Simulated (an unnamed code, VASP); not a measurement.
# MnS (Rambergite) in two plane-wave programs, part 2 of 2

One calculation is typed for both programs; each brings its own data sets. How far apart do they land? Of the first pair: The structure shown is the start of the unnamed-code relaxation below; VASP solves that cell, so the two are compared at the walk's first step.

VASP 6.6.1 and the unnamed code.

So far: The starting structure; the unnamed code: relaxation, HSE06.

### 3. VASP: single point, HSE06, start cell, pair 1

Level of this step: HSE06, spin-polarised from an antiferromagnetic start; plane waves and PAW (Mn_pv, S) (VASP).

The same cell, functional, mesh and smearing now go to VASP, with its own data sets.

Lines of VASP's logs that name or quote its potential files are left out.

The run reads the wave functions of an earlier VASP run, which isn't shown here.

INCAR reads:

```
SYSTEM = MnS
PREC = Accurate
ENCUT = 400
EDIFF = 1E-06
NELM = 100
ISMEAR = 0
SIGMA = 0.02
LREAL = .FALSE.
ALGO = Normal
LHFCALC = .TRUE.
AEXX = 0.25
GGA = PE
HFSCREEN = 0.208
LASPH = .TRUE.
NBANDS = 27
ISPIN = 2
MAGMOM = 4.32 -4.32 -0.03 0.03
LMAXMIX = 4
PRECFOCK = Fast
LORBIT = 11
LWAVE = .FALSE.
LCHARG = .FALSE.
KPAR = 16
ISIF = 2
```

POSCAR reads:

```
MnS
1.0
    3.9760000000      0.0000000000      0.0000000000
   -1.9880000000      3.4433170000      0.0000000000
    0.0000000000      0.0000000000      6.4320000000
Mn S
2 2
Direct
    0.3333333817      0.6666667635      0.0000000000
    0.6666666183      0.3333332365      0.5000000000
    0.3333333817      0.6666667635      0.3850000000
    0.6666666183      0.3333332365      0.8850000000
```

KPOINTS reads:

```
Automatic mesh
0
Gamma
6 6 4
0 0 0
```

Potentials, in the order of the species: Mn_pv and S (PBE family, release 64).

On the command line:

```
$ mpirun -np 16 vasp_std
```

Numbers of over 12 decimals in the logs are rounded to 6 here.

The log of the run:

```text
[banner, memory and clock lines left out]
running   16 mpi-ranks, on    1 nodes
 distrk:  each k-point on    1 cores,   16 groups
 distr:  one band on    1 cores,    1 groups

 POSCAR found type information on POSCAR MnS
 POSCAR found :  2 types and       4 ions
|                                                                             |
|           W    W    AA    RRRRR   N    N  II  N    N   GGGG   !!!           |
|           W    W   A  A   R    R  NN   N  II  NN   N  G    G  !!!           |
|           W    W  A    A  R    R  N N  N  II  N N  N  G       !!!           |
|           W WW W  AAAAAA  RRRRR   N  N N  II  N  N N  G  GGG   !            |
|           WW  WW  A    A  R   R   N   NN  II  N   NN  G    G                |
|           W    W  A    A  R    R  N    N  II  N    N   GGGG   !!!           |
|                                                                             |
|     For optimal performance we recommend to set                             |
|       NCORE = 2 up to number-of-cores-per-socket                            |
|     NCORE specifies how many cores store one orbital (NPAR=cpu/NCORE).      |
|     This setting can greatly improve the performance of VASP for DFT.       |
|     The default, NCORE=1 might be grossly inefficient on modern             |
|     multi-core architectures or massively parallel machines. Do your        |
|     Unfortunately you need to use the default for GW and RPA                |
|     calculations (for HF NCORE is supported but not extensively tested      |
|     yet).                                                                   |
|                                                                             |

 LDA part: xc-table for (Slater+PW92), standard interpolation
 found WAVECAR, reading the header
 POSCAR, INCAR and KPOINTS ok, starting setup
 FFT: planning ... GRIDC
 FFT: planning ... GRID_SOFT
 FFT: planning ... GRID
 reading WAVECAR
 the WAVECAR file was read successfully
 initial charge from wavefunction
 entering main loop
       N       E                     dE             d eps       ncg     rms          rms(c)
DAV:   1    -0.409712401777E+02   -0.40971E+02   -0.29628E+00  2532   0.181E+01    0.423E+00
DAV:   2    -0.410903757466E+02   -0.11914E+00   -0.54724E-01  2732   0.561E+00    0.330E+00
DAV:   3    -0.411008880646E+02   -0.10512E-01   -0.68185E-02  2769   0.185E+00    0.197E+00
DAV:   4    -0.411013707102E+02   -0.48265E-03   -0.36058E-03  2771   0.436E-01    0.115E+00
DAV:   5    -0.411013936626E+02   -0.22952E-04   -0.50505E-04  2526   0.186E-01    0.650E-01
DAV:   6    -0.411013242667E+02    0.69396E-04   -0.86215E-05  2473   0.910E-02    0.378E-01
DAV:   7    -0.411013062933E+02    0.17973E-04   -0.42638E-05  2712   0.479E-02    0.213E-01
DAV:   8    -0.411013033638E+02    0.29295E-05   -0.93159E-06  2553   0.237E-02    0.121E-01
DAV:   9    -0.411013026247E+02    0.73914E-06   -0.35909E-06  2560   0.158E-02
   1 F= -.41101303E+02 E0= -.41101303E+02  d E =-.227746E-26  mag=    -0.0000
```

OUTCAR, selected parts (step 3):

```text
ion  position               nearest neighbor table
   1  0.333  0.667  0.000-   4 2.41   4 2.41   4 2.41   3 2.48
   2  0.667  0.333  0.500-   3 2.41   3 2.41   3 2.41   4 2.48
   3  0.333  0.667  0.385-   2 2.41   2 2.41   2 2.41   1 2.48
   4  0.667  0.333  0.885-   1 2.41   1 2.41   1 2.41   2 2.48

  LATTYP: Found a hexagonal cell.
 ALAT       =     3.9760000000
 C/A-ratio  =     1.6177062374

 Subroutine GETGRP returns: Found 12 space group operations
 (whereof  6 operations were pure point group operations)

The static configuration has the point symmetry C_3v.
 The point group associated with its full space group is C_6v.

 Found     21 irreducible k-points:

   k-points           NKPTS =     21   k-points in BZ     NKDIM =    144   number of bands    NBANDS=     27

   dimension x,y,z NGX =    28 NGY =   28 NGZ =   42
   dimension x,y,z NGXF=    56 NGYF=   56 NGZF=   84

   ENCUT  =  400.0 eV  29.40 Ry    5.42 a.u.   6.48  6.48 10.49*2*pi/ulx,y,z

   NELECT =      38.0000    total number of electrons

 k-points in reciprocal lattice and weights: Automatic mesh
   0.00000000  0.00000000  0.00000000       0.007
   0.16666667 -0.00000000  0.00000000       0.042
   0.33333333  0.00000000  0.00000000       0.042
   0.50000000  0.00000000  0.00000000       0.021
   0.16666667  0.16666667  0.00000000       0.042
   0.33333333  0.16666667  0.00000000       0.083
   0.33333333  0.33333333  0.00000000       0.014
   0.00000000  0.00000000  0.25000000       0.014
   0.16666667 -0.00000000  0.25000000       0.083
[...]
0.33333333  0.16666667  0.50000000       0.083
   0.33333333  0.33333333  0.50000000       0.014

  exchange ACFDT corr.  =         0.00000000  see jH, gK, PRB 81, 115126

 average (electrostatic) potential at core
       1 -63.8839       2 -63.8839       3 -83.4578       4 -83.4578

 E-fermi :   3.3427

 spin component 1
 k-point     1 :       0.0000    0.0000    0.0000
  band No.  band energies     occupation
    ...
     15       0.6803      1.00000
     16       0.6803      1.00000
     17       2.3570      1.00000
     18       3.1976      1.00000
     19       3.1976      1.00000
     20       6.3410      0.00000
     21       7.2741      0.00000
     22       7.2741      0.00000
     23       7.7337      0.00000
     24       8.9463      0.00000
    ...

 k-point     2 :       0.1667   -0.0000    0.0000
  band No.  band energies     occupation
    ...
     15       0.2298      1.00000
     16       0.6522      1.00000
     17       2.0048      1.00000
     18       2.3781      1.00000
     19       2.8593      1.00000
     20       7.0005      0.00000
     21       7.2368      0.00000
     22       7.2678      0.00000
     23       7.9458      0.00000
     24       8.6435      0.00000
    ...

 k-point     3 :       0.3333    0.0000    0.0000
  band No.  band energies     occupation
    ...
     15      -0.2065      1.00000
     16       0.5566      1.00000
     17       0.6770      1.00000
     18       1.7969      1.00000
     19       2.2394      1.00000
     20       6.5915      0.00000
     21       7.3062      0.00000
     22       7.5579      0.00000
     23       7.7282      0.00000
     24       8.4001      0.00000
    ...

 k-point     4 :       0.5000    0.0000    0.0000
  band No.  band energies     occupation
    ...
     15      -0.1766      1.00000
     16       0.2251      1.00000
     17       0.4662      1.00000
     18       1.3356      1.00000
     19       1.9517      1.00000
     20       6.4484      0.00000
     21       7.0518      0.00000
     22       7.5008      0.00000
     23       7.6487      0.00000
     24       8.0044      0.00000
    ...

 k-point     5 :       0.1667    0.1667    0.0000
  band No.  band energies     occupation
    ...
     15      -0.1640      1.00000
     16       0.4662      1.00000
     17       1.1396      1.00000
     18       1.8432      1.00000
     19       2.2764      1.00000
     20       6.7491      0.00000
     21       7.1104      0.00000
     22       7.7115      0.00000
     23       7.9044      0.00000
     24       8.5663      0.00000
    ...

 k-point     6 :       0.3333    0.1667    0.0000
  band No.  band energies     occupation
    ...
     15      -0.1781      1.00000
     16       0.1944      1.00000
     17       0.3523      1.00000
     18       1.2794      1.00000
     19       1.6672      1.00000
     20       6.4224      0.00000
     21       7.0737      0.00000
     22       7.2973      0.00000
     23       7.7371      0.00000
     24       8.2708      0.00000
    ...

  Total        1.3175413      1.3175413     -0.7997764      0.0000000      0.0000000      0.0000000
  in kB       23.9720628     23.9720627    -14.5515663      0.0000000      0.0000000      0.0000000
  external PRESSURE =      11.1308531 kB  Pullay stress =       0.0000000 kB

  energy-cutoff  :      400.00
  volume of cell :       88.06
      direct lattice vectors                 reciprocal lattice vectors
     3.976000000  0.000000000  0.000000000     0.251509054  0.145208820  0.000000000
    -1.988000000  3.443317000  0.000000000     0.000000000  0.290417641  0.000000000
     0.000000000  0.000000000  6.432000000     0.000000000  0.000000000  0.155472637

 POSITION                                       TOTAL-FORCE (eV/Angst)
 -----------------------------------------------------------------------------------
     -0.00000      2.29555      0.00000         0.000000      0.000000      0.380009
      1.98800      1.14777      3.21600        -0.000000     -0.000000      0.380009
     -0.00000      2.29555      2.47632        -0.000000     -0.000000     -0.380009
      1.98800      1.14777      5.69232        -0.000000      0.000000     -0.380009
 -----------------------------------------------------------------------------------
    total drift:                               -0.000002      0.000001      0.001178

  FREE ENERGIE OF THE ION-ELECTRON SYSTEM (eV)
  ---------------------------------------------------
  free  energy   TOTEN  =       -41.1013026247 eV

  energy  without entropy=      -41.1013026247  energy(sigma->0) =      -41.10130262

 total charge
# of ion       s       p       d       tot
------------------------------------------
    1        0.258   6.212   4.880  11.350
    2        0.258   6.212   4.880  11.350
    3        1.304   2.499   0.000   3.803
    4        1.304   2.499   0.000   3.803
--------------------------------------------------
tot          3.125  17.421   9.760  30.306

 magnetization (x)
# of ion       s       p       d       tot
------------------------------------------
    1        0.034   0.047   4.393   4.474
    2       -0.034  -0.047  -4.393  -4.474
    3       -0.003  -0.014   0.000  -0.017
    4        0.003   0.014   0.000   0.017
--------------------------------------------------
tot          0.000   0.000   0.000   0.000

[... 1 further part left out ...]
```

The run ends at a pressure of 1.11 GPa, with forces up to 0.38 eV/Å.

### 4. Comparison

Known differences besides the potentials themselves: exact exchange at q = 0 is treated differently, which shows on coarse meshes; VASP keeps PBE cores, the unnamed code makes them for the functional; the data sets hold 42 valence electrons in the unnamed code (on its default PAW (the set named soft_2) files) and 38 in VASP; the cutoff is 420 eV in the unnamed code and 400 eV in VASP; VASP takes a coarser grid for exact exchange (PRECFOCK = Fast). Total energies have different zeros and are not compared.

Forces (eV/Å; atoms numbered as in POSCAR):

```
atom       unnamed x, y, z          VASP x, y, z
 Mn1   0.000, 0.000, 0.380   0.000, 0.000, 0.380
 Mn2   0.000, 0.000, 0.380   0.000, 0.000, 0.380
  S3  0.000, 0.000, -0.380  0.000, 0.000, -0.380
  S4  0.000, 0.000, -0.380  0.000, 0.000, -0.380
```

The forces differ by 0.1 meV/Å r.m.s., which is 0.1 % of the r.m.s. force of 0.219 eV/Å (both taken over all components). Moments aren't recorded for both runs of this pair, so they may hold unlike magnetic states.

### 5. The unnamed code: relaxation, HSE06

This run makes the geometry at which the two programs are then compared. The cell compared in this pair holds 89.87 Å³, against 88.06 Å³ for the pair before.

The structure compared here is the end of the unnamed-code relaxation.

This is the run of step 2 again, met here at its other cell.

### 6. VASP: single point, HSE06, relaxed cell, pair 2

The same cell, functional, mesh and smearing now go to VASP, with its own data sets.

The run reads the wave functions of an earlier VASP run, which isn't shown here.

INCAR is that of step 3.

POSCAR reads:

```
MnS
1.0
    4.0212979691      0.0000000000      0.0000000000
   -2.0106489846      3.4825461975      0.0000000000
    0.0000000000      0.0000000000      6.4172064297
Mn S
2 2
Direct
    0.3333333333      0.6666666667      0.0040220911
    0.6666666667      0.3333333333      0.5040220826
    0.3333333333      0.6666666667      0.3809779181
    0.6666666667      0.3333333333      0.8809779082
```

KPOINTS is that of step 3.

On the command line:

```
$ mpirun -np 16 vasp_std
```

The log of the run:

```text
[banner, memory and clock lines left out]
running   16 mpi-ranks, on    1 nodes
[...]
[... a notice as in an earlier step ...]

 LDA part: xc-table for (Slater+PW92), standard interpolation
 found WAVECAR, reading the header
 POSCAR, INCAR and KPOINTS ok, starting setup
[...]
reading WAVECAR
 the WAVECAR file was read successfully
 initial charge from wavefunction
 entering main loop
       N       E                     dE             d eps       ncg     rms          rms(c)
DAV:   1    -0.410091120834E+02   -0.41009E+02   -0.29972E+00  2542   0.183E+01    0.423E+00
DAV:   2    -0.411284622709E+02   -0.11935E+00   -0.56063E-01  2735   0.567E+00    0.330E+00
DAV:   3    -0.411393117252E+02   -0.10849E-01   -0.70466E-02  2784   0.186E+00    0.197E+00
DAV:   4    -0.411398039407E+02   -0.49222E-03   -0.36172E-03  2753   0.441E-01    0.114E+00
DAV:   5    -0.411398086569E+02   -0.47162E-05   -0.50348E-04  2527   0.188E-01    0.644E-01
DAV:   6    -0.411397347153E+02    0.73942E-04   -0.91387E-05  2495   0.921E-02    0.374E-01
DAV:   7    -0.411397155574E+02    0.19158E-04   -0.44410E-05  2779   0.489E-02    0.211E-01
DAV:   8    -0.411397122860E+02    0.32714E-05   -0.99389E-06  2597   0.247E-02    0.119E-01
DAV:   9    -0.411397115137E+02    0.77227E-06   -0.38689E-06  2561   0.164E-02
   1 F= -.41139712E+02 E0= -.41139712E+02  d E =-.488168E-39  mag=    -0.0000
```

Parts of OUTCAR (step 6):

```text
  Total       -0.2326241     -0.2326241     -0.2186197      0.0000000      0.0000000      0.0000000
  in kB       -4.1472113     -4.1472113     -3.8975406      0.0000000      0.0000000      0.0000000
  external PRESSURE =      -4.0639877 kB  Pullay stress =       0.0000000 kB

 POSITION                                       TOTAL-FORCE (eV/Angst)
 -----------------------------------------------------------------------------------
     -0.00000      2.32170      0.02581         0.000000     -0.000000     -0.002700
      2.01065      1.16085      3.23441        -0.000000      0.000000     -0.002700
     -0.00000      2.32170      2.44481        -0.000000      0.000000      0.002700
      2.01065      1.16085      5.65342        -0.000000      0.000000      0.002700
 -----------------------------------------------------------------------------------
    total drift:                                0.000002      0.000001     -0.002620

  FREE ENERGIE OF THE ION-ELECTRON SYSTEM (eV)
  ---------------------------------------------------
  free  energy   TOTEN  =       -41.1397115137 eV

  energy  without entropy=      -41.1397115137  energy(sigma->0) =      -41.13971151

 magnetization (x)
# of ion       s       p       d       tot
------------------------------------------
    1        0.032   0.044   4.401   4.477
    2       -0.032  -0.044  -4.401  -4.477
    3       -0.004  -0.013   0.000  -0.017
    4        0.004   0.013   0.000   0.017
--------------------------------------------------
tot         -0.000   0.000   0.000  -0.000

[... 1 part as in an earlier step ...]

[... 2 further parts left out ...]
[key lines of the parts left out:]
E-fermi :   3.0404
```

The run ends at a pressure of -0.41 GPa, with forces up to 0.0027 eV/Å.

### 7. Side by side

What differs besides the data sets and the points named for the pairs above, as far as they apply: the data sets hold 42 valence electrons in the unnamed code (on its default PAW (the set named soft_2) files) and 38 in VASP; the unnamed code's pressure holds a Pulay correction, VASP's none; site moments are counted in spheres of each program's own size. Total energies have different zeros and are not compared.

Compared:

```
              quantity  unnamed  VASP  difference
        pressure (GPa)   -0.01  -0.41       +0.40
gap on the k mesh (eV)   3.195  3.204      -0.009
    moment on Mn1 (μB)    4.32   4.48       -0.15
    moment on Mn2 (μB)   -4.32  -4.48       +0.15
```

The largest component of a force difference here is 3 meV/Å. A gap on the mesh is an upper bound, since the band edges may lie between its points.

### 8. Outcome

| Quantity | Value |
| --- | --- |
| r.m.s. force difference (single point, HSE06, start cell, pair 1) | 0.050 % of the r.m.s. force |
| difference in gap on the k mesh (single point, HSE06, relaxed cell, pair 2) | -0.0091 eV |

**Reading.** The difference in gap on the k mesh is -0.0091 eV (single point, HSE06, relaxed cell, pair 2), within the 0.08 eV picked in this series as the mark of a large difference. The data sets hold unlike numbers of valence electrons (42 in the unnamed code and 38 in VASP), so part of the differences may come from the potentials. Such differences can come from data sets, numerical settings and the points named under the comparisons, not from the functional's error against experiment.

[Lines on the potential files, build, host, timing and source positions are cut from VASP's logs without a mark.]

[Logs are printed without paths, hosts, clocks, repeated set-up lines and the standing remarks that a program may print on its own settings, such as how far it seeks lower states.]

[Hosts, paths, dates, database ids (printed as entryN), source tags and the programs' standing remarks are cut or masked in the printed files.]

[VASP runs that did not converge can be left out without a line of their own.]
